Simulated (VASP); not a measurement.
# GaIr (Pm-3m) in VASP: further runs

Runs on GaIr. Level: r2SCAN. Tasks: relaxation of the atoms.

All numbers are computed with VASP 6.6.1; they aren't measurements. Logs are shortened: lines on timing, memory, paths and dates and some standing lists are left out, and cuts for length are marked.

## (1) The cell of the first run

It takes space group Pm-3m (No. 221, cubic). The conventional cell has a = 3.066 Å, b = 3.066 Å, c = 3.066 Å, α = 90.00°, β = 90.00°, γ = 90.00°. Within 3.5 Å of Ga (site symmetry m-3m) lie 8 Ir at 2.66 Å and 6 Ga at 3.07 Å. Within 3.5 Å of Ir (site symmetry m-3m) lie 8 Ga at 2.66 Å and 6 Ir at 3.07 Å.

## (2) Relaxation of the atoms, r2SCAN

POSCAR

```
GaIr
1.0
    3.0657779800      0.0000000000      0.0000000000
    0.0000000000      3.0657779800      0.0000000000
    0.0000000000      0.0000000000      3.0657779800
Ga Ir
1 1
Direct
    0.0000000000      0.0000000000      0.0000000000
    0.5000000000      0.5000000000      0.5000000000
```

INCAR.step1

```
SYSTEM = GaIr
PREC = Accurate
ENCUT = 520
ISMEAR = -1
SIGMA = 0.1
LREAL = .False.
LASPH = .True.
NELM = 80
GGA = PE
ALGO = Normal
EDIFF = 1E-4
LWAVE = .True.
LCHARG = .False.
```

INCAR.step2

```
SYSTEM = GaIr
PREC = Accurate
ENCUT = 520
EDIFF = 1E-6
ISMEAR = -1
SIGMA = 0.1
LREAL = .False.
LASPH = .True.
NELM = 80
ALGO = Normal
ISIF = 2
LWAVE = .False.
LCHARG = .False.
METAGGA = R2SCAN
LMIXTAU = .True.
IBRION = 2
NSW = 50
EDIFFG = -0.01
ISTART = 1
```

KPOINTS

```
regular mesh
0
Gamma
  11 11 11
  0 0 0
```

Potentials or basis: VASP PAW PBE potentials, release 64 (Ga_d, Ir).

Launch:

```sh
$ cat potpaw_PBE.64/Ga_d/POTCAR potpaw_PBE.64/Ir/POTCAR > POTCAR
$ cp INCAR.step1 INCAR
$ mpirun -np 1 vasp_std > vasp.out
$ cp INCAR.step2 INCAR
$ mpirun -np 1 vasp_std > vasp.out
```

OUTCAR:

```text
SYSTEM = GaIr
   PREC = Accurate
   ENCUT = 520
   EDIFF = 1E-6
   ISMEAR = -1
   LREAL = .False.
   LASPH = .True.
   NELM = 80
   ISIF = 2
   METAGGA = R2SCAN
   IBRION = 2
   NSW = 50
   EDIFFG = -0.01
   ISTART = 1

 ion  position               nearest neighbor table
   1  0.000  0.000  0.000-   2 2.66   2 2.66   2 2.66   2 2.66   2 2.66   2 2.66   2 2.66   2 2.66

   2  0.500  0.500  0.500-   1 2.66   1 2.66   1 2.66   1 2.66   1 2.66   1 2.66   1 2.66   1 2.66

  LATTYP: Found a simple cubic cell.
 ALAT       =     3.0657779800

  Lattice vectors:

 A1 = (   3.0657779800,   0.0000000000,   0.0000000000)
 A2 = (   0.0000000000,   3.0657779800,   0.0000000000)
 A3 = (   0.0000000000,   0.0000000000,   3.0657779800)

Analysis of symmetry for initial positions (statically):
=====================================================================
 Subroutine PRICEL returns:
 Original cell was already a primitive cell.

 Routine SETGRP: Setting up the symmetry group for a
 simple cubic supercell.

 Subroutine GETGRP returns: Found 48 space group operations
 (whereof 48 operations were pure point group operations)
 out of a pool of 48 trial point group operations.

The static configuration has the point symmetry O_h .

Analysis of symmetry for dynamics (positions and initial velocities):
=====================================================================
 Subroutine PRICEL returns:
 Original cell was already a primitive cell.

 Routine SETGRP: Setting up the symmetry group for a
 simple cubic supercell.

 Subroutine GETGRP returns: Found 48 space group operations
 (whereof 48 operations were pure point group operations)
 out of a pool of 48 trial point group operations.

The dynamic configuration has the point symmetry O_h .

 Subroutine INISYM returns: Found 48 space group operations
 (whereof 48 operations are pure point group operations),
 and found     1 'primitive' translations

----------------------------------------------------------------------------------------

                                     Primitive cell

  volume of cell :      28.8152

  direct lattice vectors                    reciprocal lattice vectors
     3.065777980  0.000000000  0.000000000     0.326181480  0.000000000  0.000000000
     0.000000000  3.065777980  0.000000000     0.000000000  0.326181480  0.000000000
     0.000000000  0.000000000  3.065777980     0.000000000  0.000000000  0.326181480

  length of vectors
[... 94 lines left out ...]
   NUPDOWN=      -1.0000    fix difference up-down
   EMIN   =  10.00;   EMAX   =-10.00  energy-range for DOS
   EFERMI =   0.00;   METHOD = LEGACY
   ISMEAR =    -1;   SIGMA  =   0.10  broadening in eV -4-tet -1-fermi 0-gaus
   EFERMI_NEDOS =   21; number of points for ismear=-14 and -15
   IALGO  =     38    algorithm
   IMIX   =      4    mixing-type and parameters
     AMIX     =   0.40;   BMIX     =  1.00
     AMIX_MAG =   1.60;   BMIX_MAG =  1.00
  volume/ion in A,a.u.               =      14.41        97.23
  Fermi-wavevector in a.u.,A,eV,Ry     =   1.496264  2.827530 30.460823  2.238807
  Thomas-Fermi vector in A             =   2.608303
   LORBIT       =      0    0 simple, 1 ext, 2 COOP (PROOUT), +10 PAW based schemes
   METAGGA = R2SCAN    functional components
   LHFCALC =     F    Hartree Fock is set to
   AEXX    =    0.0000 exact exchange contribution
   IVDW    =     0    specifies the selected vdW correction
   LEPSILON=     F    determine dielectric tensor
   LRPA    =     F    only Hartree local field effects (RPA)
 conjugate gradient relaxation of ions
 non-spin polarized calculation
  energy-cutoff  :      520.00
  volume of cell :       28.82
 maximum number of plane-waves:       792
 NGX is ok and might be reduce to    24
   NGX = 11   NGY = 11   NGZ = 11

 number of electron      22.0000012 magnetization

 Free energy of the ion-electron system (eV)
  ---------------------------------------------------
  ext. energy  EPLUGINS =         0.00000000
  ---------------------------------------------------
  free energy    TOTEN  =       -64.69261726 eV

  energy without entropy =      -64.67100898  energy(sigma->0) =      -64.68181312

 E-fermi :   9.1477     XC(G=0): -14.5490

 val. band max:        9.1371173954   @ k =   0.4545   0.4545   0.0909
 cond. band min:       9.2732141002   @ k =   0.3636   0.0000   0.0000
 fundamental gap:      0.1360967048
 Fermi energy:         9.1477354333

 k-point     1 :       0.0000    0.0000    0.0000
  band No.  band energies     occupation
      1      -6.9223      2.00000
      2      -6.9223      2.00000
      3      -6.6992      2.00000
      4      -6.6992      2.00000
      5      -6.6992      2.00000
      6      -3.8246      2.00000
      7       4.0974      2.00000
      8       4.0974      2.00000
      9       7.6117      2.00000
     10       7.6117      2.00000
     11       7.6117      2.00000
     12      13.1493      0.00000
     13      13.1493      0.00000
     14      13.1493      0.00000
[... 401 lines left out ...]
      2      -6.7866      2.00000
      3      -6.7452      2.00000
      4      -6.7347      2.00000
      5      -6.6964      2.00000
      6      -2.0650      2.00000
      7       3.8727      2.00000
      8       4.4162      2.00000
      9       6.0651      2.00000
     10       6.0968      2.00000
     11       7.3423      2.00000
     12      10.0901      0.00016
     13      14.7242      0.00000
     14      15.4061      0.00000
     15      20.4133      0.00000

 [... further k-points ...]

------------------------ aborting loop because EDIFF is reached ----------------------------------------

  FORCE on cell =-STRESS in cart. coord.  units (eV):
  Direction    XX          YY          ZZ          XY          YZ          ZX
  --------------------------------------------------------------------------------------
  -------------------------------------------------------------------------------------
  Total       -1.3952744     -1.3952744     -1.3952744      0.0000000      0.0000000      0.0000000
  in kB      -77.5797002    -77.5797002    -77.5797002      0.0000000      0.0000000      0.0000000
  external PRESSURE =     -77.5797002 kB  Pullay stress =       0.0000000 kB

 VOLUME and BASIS-vectors are now :
 -----------------------------------------------------------------------------
  energy-cutoff  :      520.00
  volume of cell :       28.82
      direct lattice vectors                 reciprocal lattice vectors
     3.065777980  0.000000000  0.000000000     0.326181480  0.000000000  0.000000000
     0.000000000  3.065777980  0.000000000     0.000000000  0.326181480  0.000000000
     0.000000000  0.000000000  3.065777980     0.000000000  0.000000000  0.326181480

 POSITION                                       TOTAL-FORCE (eV/Angst)
 -----------------------------------------------------------------------------------
      0.00000      0.00000      0.00000         0.000000      0.000000      0.000000
      1.53289      1.53289      1.53289         0.000000      0.000000      0.000000
 -----------------------------------------------------------------------------------
    total drift:                                0.000000      0.000000     -0.000000

  FREE ENERGIE OF THE ION-ELECTRON SYSTEM (eV)
  ---------------------------------------------------
  free  energy   TOTEN  =       -64.6926172596 eV

  energy  without entropy=      -64.6710089770  energy(sigma->0) =      -64.68181312

 reached required accuracy - stopping structural energy minimisation
```

It took 33 s on 1 thread of Intel Xeon Platinum 8488C (Sapphire Rapids), shared host; peak memory 0.17 GiB.

What came out:

| Property | Result |
| --- | --- |
| Free energy | -64.6926 eV |
| Pressure after relaxing | -7.8 GPa |
| Band gap on the k mesh | zero (bands 11 and 12 overlap by 0.30 eV) |

Final structure:
```xyz
2
Lattice="3.0658 0.0000 0.0000 0.0000 3.0658 0.0000 0.0000 0.0000 3.0658" Properties=species:S:1:pos:R:3 pbc="T T T"
Ga    0.0000    0.0000    0.0000
Ir    1.5329    1.5329    1.5329
```

Caveat: the relaxation stopped at its first step, so nothing moved; the PAW data sets were made with another functional, which shifts forces and pressure a little; spin-orbit coupling is left out, which moves the levels of the heavy elements.

## (3) Relaxation of the atoms, r2SCAN

This run uses another cell than the first one, of 14.68 Å³/atom.

POSCAR

```
GaIr
1.0
    3.0853057600      0.0000000000      0.0000000000
    0.0000000000      3.0853057600      0.0000000000
    0.0000000000      0.0000000000      3.0853057600
Ga Ir
1 1
Direct
    0.0000000000      0.0000000000      0.0000000000
    0.5000000000      0.5000000000      0.5000000000
```

INCAR.step1

```
PREC = Accurate
ENCUT = 520
ISMEAR = -1
SIGMA = 0.1
LREAL = F
LASPH = T
NELM = 80
GGA = PE
ALGO = Normal
EDIFF = 1E-4
LWAVE = T
LCHARG = F
```

INCAR.step2

```
PREC = Accurate
ENCUT = 520
EDIFF = 1E-6
ISMEAR = -1
SIGMA = 0.1
LREAL = F
LASPH = T
NELM = 80
ALGO = Normal
ISIF = 2
LWAVE = F
LCHARG = F
METAGGA = R2SCAN
LMIXTAU = T
IBRION = 2
NSW = 50
EDIFFG = -0.01
ISTART = 1
```

KPOINTS

```
regular mesh
0
Gamma
  11 11 11
```

Potentials or basis: VASP PAW PBE potentials, release 64 (Ga_d, Ir).

Launch:

```sh
$ cat potpaw_PBE.64/Ga_d/POTCAR potpaw_PBE.64/Ir/POTCAR > POTCAR
$ cp INCAR.step1 INCAR
$ mpirun -np 1 vasp_std > vasp.out
$ cp INCAR.step2 INCAR
$ mpirun -np 1 vasp_std > vasp.out
```

It took 34 s on 1 thread of Intel Xeon Platinum 8488C (Sapphire Rapids), shared host; peak memory 0.17 GiB.

The run converged. Its results:

| Item | Value |
| --- | --- |
| Free energy | -64.6591 eV |
| Pressure after relaxing | -11.5 GPa |
| Band gap on the k mesh | zero (bands 11 and 12 overlap by 0.31 eV) |

Final structure:
```
Ga Ir
1.0
     3.08531    0.00000    0.00000
     0.00000    3.08531    0.00000
     0.00000    0.00000    3.08531
Ga Ir
1 1
Direct
  0.00000 0.00000 0.00000
  0.50000 0.50000 0.50000
```

Levels at points of the mesh, in eV from the Fermi level:
```
           k point  band 8  band 9  band 10  band 11  band 12  band 13  band 14  band 15
(0.00, 0.00, 0.00)   -4.90   -1.49    -1.49    -1.49     3.99     3.99     3.99     9.12
```

Caveat: the relaxation stopped at its first step, so nothing moved; the PAW data sets were made with another functional, which shifts forces and pressure a little; spin-orbit coupling is left out, which moves the levels of the heavy elements.

The gap in the log of VASP goes by the Fermi energy; the results here count the filled bands.